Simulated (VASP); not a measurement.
# TiPd (R3m) in VASP: notebook, part 2 of 2

VASP 6.6.1.

### 3 Single point, LDA

The input, INCAR:

```
SYSTEM = TiPd
PREC = Accurate
ENCUT = 520
EDIFF = 1E-6
ISMEAR = 0
SIGMA = 0.15
LREAL = .False.
LASPH = .True.
NELM = 100
ALGO = Fast
ISIF = 2
LWAVE = .False.
LCHARG = .False.
GGA = CA
NBANDS = 18
```

The input, KPOINTS:

```
Automatic mesh
0
Gamma
  16 16 16
  0 0 0
```

The input, POSCAR:

```
TiPd
1.0
    3.1800000000      0.0000000000      0.0000000000
    0.0000000000      3.1800000000      0.0000000000
    0.0000000000      0.0000000000      3.1800000000
Ti Pd
1 1
Direct
    0.5090778344      0.5090778344      0.5090778344
    0.0000000000      0.0000000000      0.0000000000
```

Potentials or basis: VASP PAW LDA potentials, release 64 (Ti_sv, Pd).

The run is started by

```
$ cat potpaw_LDA.64/Ti_sv/POTCAR potpaw_LDA.64/Pd/POTCAR > POTCAR
$ mpirun -np 1 vasp_std > vasp.out
```

OUTCAR:

```text
SYSTEM = TiPd
   PREC = Accurate
   ENCUT = 520
   EDIFF = 1E-6
   ISMEAR = 0
   LREAL = .False.
   LASPH = .True.
   NELM = 100
   ISIF = 2
   GGA = CA

 ion  position               nearest neighbor table
   1  0.509  0.509  0.509-   2 2.70   2 2.74   2 2.74   2 2.74   2 2.77   2 2.77   2 2.77   2 2.80

   2  0.000  0.000  0.000-   1 2.70   1 2.74   1 2.74   1 2.74   1 2.77   1 2.77   1 2.77   1 2.80

  LATTYP: Found a simple cubic cell.
 ALAT       =     3.1800000000

  Lattice vectors:

 A1 = (   3.1800000000,   0.0000000000,   0.0000000000)
 A2 = (   0.0000000000,   3.1800000000,   0.0000000000)
 A3 = (   0.0000000000,   0.0000000000,   3.1800000000)

Analysis of symmetry for initial positions (statically):
=====================================================================
 Subroutine PRICEL returns:
 Original cell was already a primitive cell.

 Routine SETGRP: Setting up the symmetry group for a
 simple cubic supercell.

 Subroutine GETGRP returns: Found  6 space group operations
 (whereof  6 operations were pure point group operations)
 out of a pool of 48 trial point group operations.

The static configuration has the point symmetry C_3v.

Analysis of symmetry for dynamics (positions and initial velocities):
=====================================================================
 Subroutine PRICEL returns:
 Original cell was already a primitive cell.

 Routine SETGRP: Setting up the symmetry group for a
 simple cubic supercell.

 Subroutine GETGRP returns: Found  6 space group operations
 (whereof  6 operations were pure point group operations)
 out of a pool of 48 trial point group operations.

The dynamic configuration has the point symmetry C_3v.

 Subroutine INISYM returns: Found  6 space group operations
 (whereof  6 operations are pure point group operations),
 and found     1 'primitive' translations

----------------------------------------------------------------------------------------

                                     Primitive cell
[... 111 lines left out ...]
     AMIX_MAG =   1.60;   BMIX_MAG =  1.00
  volume/ion in A,a.u.               =      16.08       108.50
  Fermi-wavevector in a.u.,A,eV,Ry     =   1.442520  2.725968 28.311885  2.080865
  Thomas-Fermi vector in A             =   2.561031
   LORBIT       =      0    0 simple, 1 ext, 2 COOP (PROOUT), +10 PAW based schemes
   GGA     = CA    functional components
   LHFCALC =     F    Hartree Fock is set to
   AEXX    =    0.0000 exact exchange contribution
   IVDW    =     0    specifies the selected vdW correction
   LEPSILON=     F    determine dielectric tensor
   LRPA    =     F    only Hartree local field effects (RPA)
 non-spin polarized calculation
 RMM-DIIS sequential band-by-band and
 Gauss-broadening in eV      SIGMA  =   0.15
  energy-cutoff  :      520.00
  volume of cell :       32.16
 maximum number of plane-waves:       912
   NGX = 11   NGY = 11   NGZ = 11

 number of electron      22.0000004 magnetization

 Free energy of the ion-electron system (eV)
  ---------------------------------------------------
  ext. energy  EPLUGINS =         0.00000000
  ---------------------------------------------------
  free energy    TOTEN  =       -15.94166048 eV

  energy without entropy =      -15.90430269  energy(sigma->0) =      -15.92298158

 E-fermi :   9.4015     XC(G=0): -12.5889

 val. band max:        9.4008152804   @ k =  -0.1875   0.3125   0.0000
 cond. band min:       9.4024773942   @ k =   0.5000   0.1875   0.1250
 fundamental gap:      0.0016621138
 Fermi energy:         9.4014795057

 k-point     1 :       0.0000    0.0000    0.0000
  band No.  band energies     occupation
      1     -47.4331      2.00000
      2     -23.9672      2.00000
      3     -23.9662      2.00000
      4     -23.9662      2.00000
      5       2.1372      2.00000
      6       4.3227      2.00000
[... 481 lines left out ...]
      5       4.6324      2.00000
      6       5.2164      2.00000
[... 10 lines left out ...]
     17      22.7425      0.00000
     18      23.6336      0.00000

 [... further k-points ...]

------------------------ aborting loop because EDIFF is reached ----------------------------------------

  FORCE on cell =-STRESS in cart. coord.  units (eV):
  Direction    XX          YY          ZZ          XY          YZ          ZX
  --------------------------------------------------------------------------------------
  -------------------------------------------------------------------------------------
  Total       -2.2486439     -2.2486439     -2.2486439      0.0046077      0.0046077      0.0046077
  in kB     -112.0340169   -112.0340169   -112.0340169      0.2295711      0.2295711      0.2295711
  external PRESSURE =    -112.0340169 kB  Pullay stress =       0.0000000 kB

 VOLUME and BASIS-vectors are now :
 -----------------------------------------------------------------------------
  energy-cutoff  :      520.00
  volume of cell :       32.16
      direct lattice vectors                 reciprocal lattice vectors
     3.180000000  0.000000000  0.000000000     0.314465409  0.000000000  0.000000000
     0.000000000  3.180000000  0.000000000     0.000000000  0.314465409  0.000000000
     0.000000000  0.000000000  3.180000000     0.000000000  0.000000000  0.314465409

 POSITION                                       TOTAL-FORCE (eV/Angst)
 -----------------------------------------------------------------------------------
      1.61887      1.61887      1.61887        -0.068161     -0.068161     -0.068161
      0.00000      0.00000      0.00000         0.068161      0.068161      0.068161
 -----------------------------------------------------------------------------------
    total drift:                                0.000115      0.000115      0.000116

  FREE ENERGIE OF THE ION-ELECTRON SYSTEM (eV)
  ---------------------------------------------------
  free  energy   TOTEN  =       -15.9416604808 eV

  energy  without entropy=      -15.9043026881  energy(sigma->0) =      -15.92298158
```

OSZICAR:

```text
N       E                     dE             d eps       ncg     rms          rms(c)
DAV:   1     0.190846216112E+03    0.19085E+03   -0.11196E+04 15044   0.138E+03
DAV:   2    -0.405673647460E+01   -0.19490E+03   -0.18913E+03 15716   0.365E+02
DAV:   3    -0.176542045048E+02   -0.13597E+02   -0.13444E+02 22972   0.878E+01
[... 19 lines left out ...]
RMM:  23    -0.159416557046E+02   -0.23415E-05   -0.22604E-05 12344   0.114E-02    0.169E-04
RMM:  24    -0.159416577384E+02   -0.20338E-05   -0.20497E-05 11974   0.972E-03    0.790E-05
RMM:  25    -0.159416588916E+02   -0.11532E-05   -0.11289E-05 10370   0.812E-03    0.960E-05
RMM:  26    -0.159416598972E+02   -0.10056E-05   -0.10349E-05  9862   0.726E-03    0.193E-04
RMM:  27    -0.159416604808E+02   -0.58362E-06   -0.59277E-06  9770   0.666E-03
   1 F= -.15941660E+02 E0= -.15922982E+02  d E =-.373578E-01
```

Wall time 1.7 min (1 thread of Intel Xeon 6975P-C (Granite Rapids), shared host); peak memory 0.35 GiB.

What came out:

```yaml
Free_energy: -15.9417 eV
Pressure: -11.2 GPa
Largest_force: 0.118 eV/Å
Band_gap_on_the_k_mesh: none (metal or under the smearing width)
```

Forces on the atoms (eV/Å):
```
Ti  -0.068 -0.068 -0.068
Pd   0.068  0.068  0.068
```

### 4 Single point, LDA

The input, INCAR:

```
SYSTEM = TiPd
  PREC = Accurate
  ENCUT = 520
  EDIFF = 1E-7
  ISMEAR = 0
  SIGMA = 0.15
  LREAL = .FALSE.
  LASPH = .TRUE.
  NELM = 100
  ALGO = Fast
  ISIF = 2
  LWAVE = .FALSE.
  LCHARG = .FALSE.
  NBANDS = 18
```

The input, KPOINTS:

```
Automatic mesh
0
G
  16 16 16
  0 0 0
```

POSCAR, as its differences from that of step 3:

```diff
@@ -8,3 +8,3 @@
 Direct
-    0.5090778344      0.5090778344      0.5090778344
+    0.4841137898      0.4841137898      0.4841137898
     0.0000000000      0.0000000000      0.0000000000
```

The run is started by

```
$ cat potpaw_LDA.64/Ti_sv/POTCAR potpaw_LDA.64/Pd/POTCAR > POTCAR
$ mpirun -np 1 vasp_std > vasp.out
```

It took 2.2 min on 1 thread of Intel Xeon 6975P-C (Granite Rapids), shared host; peak memory 0.34 GiB.

The run converged. Its results:

| Property | Result |
| --- | --- |
| Free energy | -15.9355 eV |
| Pressure | -11.0 GPa |
| Largest force | 0.209 eV/Å |
| Band gap on the k mesh | none (metal or under the smearing width) |

Forces in eV/Å, atoms in the order of the input:
```
Ti   0.121  0.121  0.121
Pd  -0.121 -0.121 -0.121
```

Stress tensor (GPa, compression positive):
```
-10.99   0.07   0.07
  0.07 -10.99   0.07
  0.07   0.07 -10.99
```

Levels at points of the mesh, in eV from the Fermi level:
| k point | band 9 | band 10 | band 11 | band 12 | band 13 | band 14 |
| --- | --- | --- | --- | --- | --- | --- |
| (0.00, 0.00, 0.00) | -3.00 | -3.00 | 0.43 | 0.43 | 2.09 | 2.09 |
| (0.50, 0.00, 0.00) | -3.31 | -2.63 | -0.82 | -0.56 | 0.37 | 0.37 |
| (0.50, 0.50, 0.00) | -1.92 | -0.75 | 0.49 | 0.53 | 0.91 | 2.13 |
| (0.50, 0.50, 0.50) | -1.88 | -1.67 | -1.67 | -1.66 | 2.28 | 2.28 |

### 5 Single point, LDA

The input, INCAR:

```
PREC = Accurate ; ENCUT = 520
EDIFF = 1E-7 ; ISMEAR = 0
SIGMA = 0.15 ; LREAL = False
LASPH = True ; NELM = 100
ALGO = Fast ; ISIF = 2
LWAVE = False ; LCHARG = True
LELF = True ; LVHAR = True
NBANDS = 18
```

The input, KPOINTS:

```
Automatic mesh
0
Gamma
  16 16 16
```

POSCAR, as its differences from that of step 4:

```diff
@@ -8,3 +8,3 @@
 Direct
-    0.4841137898      0.4841137898      0.4841137898
+    0.4954610828      0.4954610828      0.4954610828
     0.0000000000      0.0000000000      0.0000000000
```

The run is started by

```
$ cat potpaw_LDA.64/Ti_sv/POTCAR potpaw_LDA.64/Pd/POTCAR > POTCAR
$ mpirun -np 1 vasp_std > vasp.out
```

It took 2.2 min on 1 thread of Intel Xeon 6975P-C (Granite Rapids), shared host; peak memory 0.34 GiB.

Results (log left out):

```yaml
Free_energy: -15.9439 eV
Pressure: -11.3 GPa
Largest_force: 0.059 eV/Å
Band_gap_on_the_k_mesh: none (metal or under the smearing width)
```

Forces in eV/Å, atoms in the order of the input:
```
Ti   0.034  0.034  0.034
Pd  -0.034 -0.034 -0.034
```

Levels at points of the mesh, in eV from the Fermi level:
```csv
k point,band 8,band 9,band 10,band 11,band 12,band 13,band 14,band 15
"(0.00, 0.00, 0.00)",-3.00,-3.00,-3.00,0.43,0.43,2.10,2.10,2.10
"(0.50, 0.00, 0.00)",-3.30,-3.30,-2.61,-0.85,-0.55,0.35,0.35,1.50
"(0.50, 0.50, 0.00)",-3.93,-1.91,-0.73,0.53,0.53,0.86,2.14,2.14
"(0.50, 0.50, 0.50)",-1.87,-1.87,-1.67,-1.67,-1.67,2.28,2.28,6.65
```

### 6 Overview

```tsv
cell	further INCAR settings	gap on the mesh (eV)	pressure (GPa)	largest force (eV/Å)
all Ti atoms moved +0.075 Å, as atom 1 towards its neighbour atom 2 (Pd) at 2.754 Å	ALGO = Fast; EDIFF = 1e-06; NBANDS = 18	none	-11.1	0.18
all Ti atoms moved -0.050 Å, as atom 1 towards its neighbour atom 2 (Pd) at 2.754 Å	ALGO = Fast; EDIFF = 1e-06; NBANDS = 18	none	-11.2	0.12
all Ti atoms moved +0.087 Å, as atom 1 towards its neighbour atom 2 (Pd) at 2.754 Å	ALGO = Fast; EDIFF = 1e-07; NBANDS = 18	none	-11.0	0.21
all Ti atoms moved +0.025 Å, as atom 1 towards its neighbour atom 2 (Pd) at 2.754 Å	ALGO = Fast; EDIFF = 1e-07; NBANDS = 18	none	-11.3	0.06
```

Alike in all rows: task single point; level LDA; potentials or basis VASP PAW LDA potentials, release 64 (Ti_sv, Pd); no spin polarisation; k mesh 16 × 16 × 16; cutoff (eV) 520; smearing gaussian 0.15 eV.

Absolute energies hang on the potentials; compare differences alone.
